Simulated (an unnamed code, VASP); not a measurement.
# Cross-check of SnS2 (Berndtite-2T) between VASP and the unnamed code, part 2 of 2

Aim: how closely do two programs agree when they are given the same cell, functional and k mesh? Of the first pair: The structure shown is the start of the unnamed-code relaxation below; VASP solves that cell, so the two are compared at the walk's first step.

VASP 6.6.1 and the unnamed code.

So far. Step 3 (VASP: single point, PBEsol with D3(BJ), start cell …): The run ends at a pressure of -2.31 GPa, with forces up to 0.18 eV/Å. Step 6 (VASP: single point, PBEsol with D3(BJ), cell relaxed in …): The run ends at a pressure of -1.27 GPa, with forces up to 4.5e-4 eV/Å.

**7. Side by side**

What differs besides the data sets and the points named for the pairs above, as far as they apply: the cutoff is 420 eV in the unnamed code and 500 eV in VASP; the unnamed code's pressure holds a Pulay correction, VASP's none. Total energies have different zeros and are not compared.

Compared:

```csv
quantity,unnamed code,VASP,difference
pressure (GPa),-1.20,-1.27,+0.07
gap on the k mesh (eV),1.189,1.204,-0.014
```

A gap on the mesh is an upper bound, since the band edges may lie between its points.

**8. The unnamed code: relaxation, PBEsol with D3(BJ)**

The two programs are compared at the cell with which this relaxation starts, whose forces are those of its first step. The cell compared in this pair holds 67.27 Å³, against 66.00 Å³ for the pair before.

The structure compared here is the start of the unnamed-code relaxation; VASP solves that cell, so the two are compared at the walk's first step.

Contents of input.yaml:

```yaml
crystal:
  lattice:
    - [3.6640424137, 0.0, 0.0]
    - [-1.8320212069, 3.1731538108, 0.0]
    - [0.0, 0.0, 5.7860740535]
  atoms:
    - { symbol: S, position: [0.3333333333, 0.6666666667, 0.2563995536] }
    - { symbol: S, position: [0.6666666667, 0.3333333333, 0.7436004464] }
    - { symbol: Sn, position: [0.0, 0.0, 0.0] }
kpoints:
  mp_grid: { grid: [12, 12, 8] }
hamiltonian:
  xc: pbesol
  dispersion: d3bj
  pseudopotentials: { kind: paw, paw: { folder: soft_1 }, xc_functional: pbe }
scf:
  occupations: { method: gaussian, width: 0.02 }
output:
  forces: true
  stress: true
  eigenvalues: true
relax:
  adjacent_minimum: "off"
  f_tol: 0.001
  max_steps: 60
  cell: { stress_tol: 0.01, fix: [volume] }
```

Started as:

```
$ dft run input.yaml --threads 4 --pin off --max-ram 10240MiB --backend cpu --events-out ev --progress --plain --runs-dir out
```

Numbers of over 12 decimals in the logs are rounded to 6 here.

Output:

```text
[...]
Crystal: 3 atoms, lattice volume = 67.272 Å³
Basis set: ecut = 420 eV, 1303 PW (Γ), exchange–correlation on 50×50×80 points (8 copies of the dense FFT grid, shifted against one another)
Bands: 17, of which v1, the nominal top of the filled ones, is band 13 counted from 1 (12 counted from 0)
Symmetry: 12 space group operations
[...]
k-points: 131 of 1152
[...]
--- Relaxed structure (5 steps of the walk, 5 accepted, 1 SCFs on fresh bases) ---
[...]
cell:  # Å, volume = 67.2722 Å³
    - [3.646283, 2.872770063668412e-11, 9.906470409578553e-19]
    - [-1.823142, 3.157774, -9.906470409578424e-19]
    - [1.5643806737782147e-18, -9.031956031044439e-19, 5.842574]
  atoms:
    - { symbol: S, position: [0.333333, 0.666667, 0.252319] }
    - { symbol: S, position: [0.666667, 0.333333, 0.747681] }
    - { symbol: Sn, position: [0, 0, 0] }
[key lines of the parts left out:]
SCF converged after 6 iterations
Free energy (F): -7721.760610 eV
Fermi energy:    7.300957 eV
P = ⅓ Tr σ = -1.5927 GPa (-15.927 kbar)
```

Elapsed: 23 s, on 4 threads of AMD EPYC (Zen 3), shared host; peak memory 0.48 GiB.

**9. VASP: single point, PBEsol with D3(BJ), start cell, pair 3**

The same cell, functional, mesh and smearing now go to VASP, with its own data sets.

Contents of INCAR:

```
SYSTEM = SnS2
PREC = Accurate
ENCUT = 400
EDIFF = 1E-06
NELM = 120
ISMEAR = 0
SIGMA = 0.02
LREAL = .FALSE.
ALGO = Normal
GGA = PS
IVDW = 12
NBANDS = 19
LORBIT = 11
LWAVE = .FALSE.
LCHARG = .FALSE.
ISIF = 2
LASPH = .TRUE.
GGA_COMPAT = .FALSE.
EFERMI = MIDGAP
KPAR = 2
```

Contents of POSCAR:

```
SnS2
1.0
    3.6640420000      0.0000000000      0.0000000000
   -1.8320210000      3.1731540000      0.0000000000
    0.0000000000      0.0000000000      5.7860740000
S Sn
2 1
Direct
    0.3333333333      0.6666666667      0.2563995898
    0.6666666667      0.3333333333      0.7436004102
    0.0000000000      0.0000000000      0.0000000000
```

Contents of KPOINTS:

```
Automatic mesh
0
Gamma
12 12 8
0 0 0
```

Potentials, in the order of the species: S and Sn_d (PBE family, release 64).

Started as:

```
$ mpirun -np 2 vasp_std
```

Output:

```text
[... set-up lines as in an earlier step ...]
 entering main loop
       N       E                     dE             d eps       ncg     rms          rms(c)
DAV:   1     0.185486768219E+03    0.18549E+03   -0.10852E+04  5051   0.138E+03
DAV:   2     0.531228944938E+01   -0.18017E+03   -0.17448E+03  5452   0.353E+02
DAV:   3    -0.140657201572E+02   -0.19378E+02   -0.19006E+02  6108   0.110E+02
DAV:   4    -0.146901020340E+02   -0.62438E+00   -0.62320E+00  6174   0.209E+01
[...]
DAV:  10    -0.142616354174E+02    0.14085E-05   -0.28757E-04  6460   0.107E-01    0.680E-02
DAV:  11    -0.142616563846E+02   -0.20967E-04   -0.36709E-05  5489   0.371E-02    0.139E-02
DAV:  12    -0.142616572557E+02   -0.87110E-06   -0.20420E-06  5452   0.107E-02
   1 F= -.15124837E+02 E0= -.15124837E+02  d E =0.000000E+00
```

From OUTCAR (step 9):

```text
 Edisp (eV)   -0.86318

  Total      -1.16936    -1.16936    -1.10701     0.00000     0.00000     0.00000
  in kB     -27.84990   -27.84991   -26.36481     0.00000     0.00000     0.00000
  external pressure =      -27.35 kB  Pullay stress =        0.00 kB

 POSITION                                       TOTAL-FORCE (eV/Angst)
 -----------------------------------------------------------------------------------
     -0.00000      2.11544      1.48355        -0.000000     -0.000000     -0.174223
      1.83202      1.05772      4.30253        -0.000000      0.000000      0.174223
      0.00000      0.00000      0.00000         0.000000      0.000000      0.000000
 -----------------------------------------------------------------------------------
    total drift:                                0.000000      0.000000     -0.000000

  FREE ENERGIE OF THE ION-ELECTRON SYSTEM (eV)
  ---------------------------------------------------
  free  energy   TOTEN  =       -15.1248374044 eV

  energy  without entropy=      -15.1248374044  energy(sigma->0) =      -15.12483740

[... 1 part as in an earlier step ...]

[... 2 further parts left out ...]
[key lines of the parts left out:]
E-fermi :   5.4445
```

The run ends at a pressure of -2.74 GPa, with forces up to 0.17 eV/Å.

**10. Side by side**

Forces (eV/Å; atoms numbered as in POSCAR):

```csv
atom,"unnamed code x, y, z","VASP x, y, z"
S1,"0.000, 0.000, -0.175","0.000, 0.000, -0.174"
S2,"0.000, 0.000, 0.175","0.000, 0.000, 0.174"
Sn3,"0.000, 0.000, 0.000","0.000, 0.000, 0.000"
```

The forces differ by 0.2 meV/Å r.m.s., which is 0.2 % of the r.m.s. force of 0.082 eV/Å (both taken over all components).

**11. Summary of results**

| Item | Value |
| --- | --- |
| r.m.s. force difference (single point, PBEsol with D3(BJ), start cell, pair 1) | 0.12 meV/Å |
| difference in gap on the k mesh (single point, PBEsol with D3(BJ), cell relaxed in part, pair 2) | -0.014 eV |
| r.m.s. force difference (single point, PBEsol with D3(BJ), start cell, pair 3) | 0.16 meV/Å |

In words: The difference in gap on the k mesh is -0.014 eV (single point, PBEsol with D3(BJ), cell relaxed in part, pair 2), within the 0.08 eV picked in this series as the mark of a large difference. How closely two codes agree says nothing of how well the functional describes the real material.

[Lines on the potential files, build, host, timing and source positions are cut from VASP's logs without a mark.]

[Logs are printed without paths, hosts, clocks, repeated set-up lines and the standing remarks that a program may print on its own settings, such as how far it seeks lower states.]

[Hosts, paths, dates, database ids (printed as entryN), source tags and the programs' standing remarks are cut or masked in the printed files.]

[VASP runs that did not converge can be left out without a line of their own.]
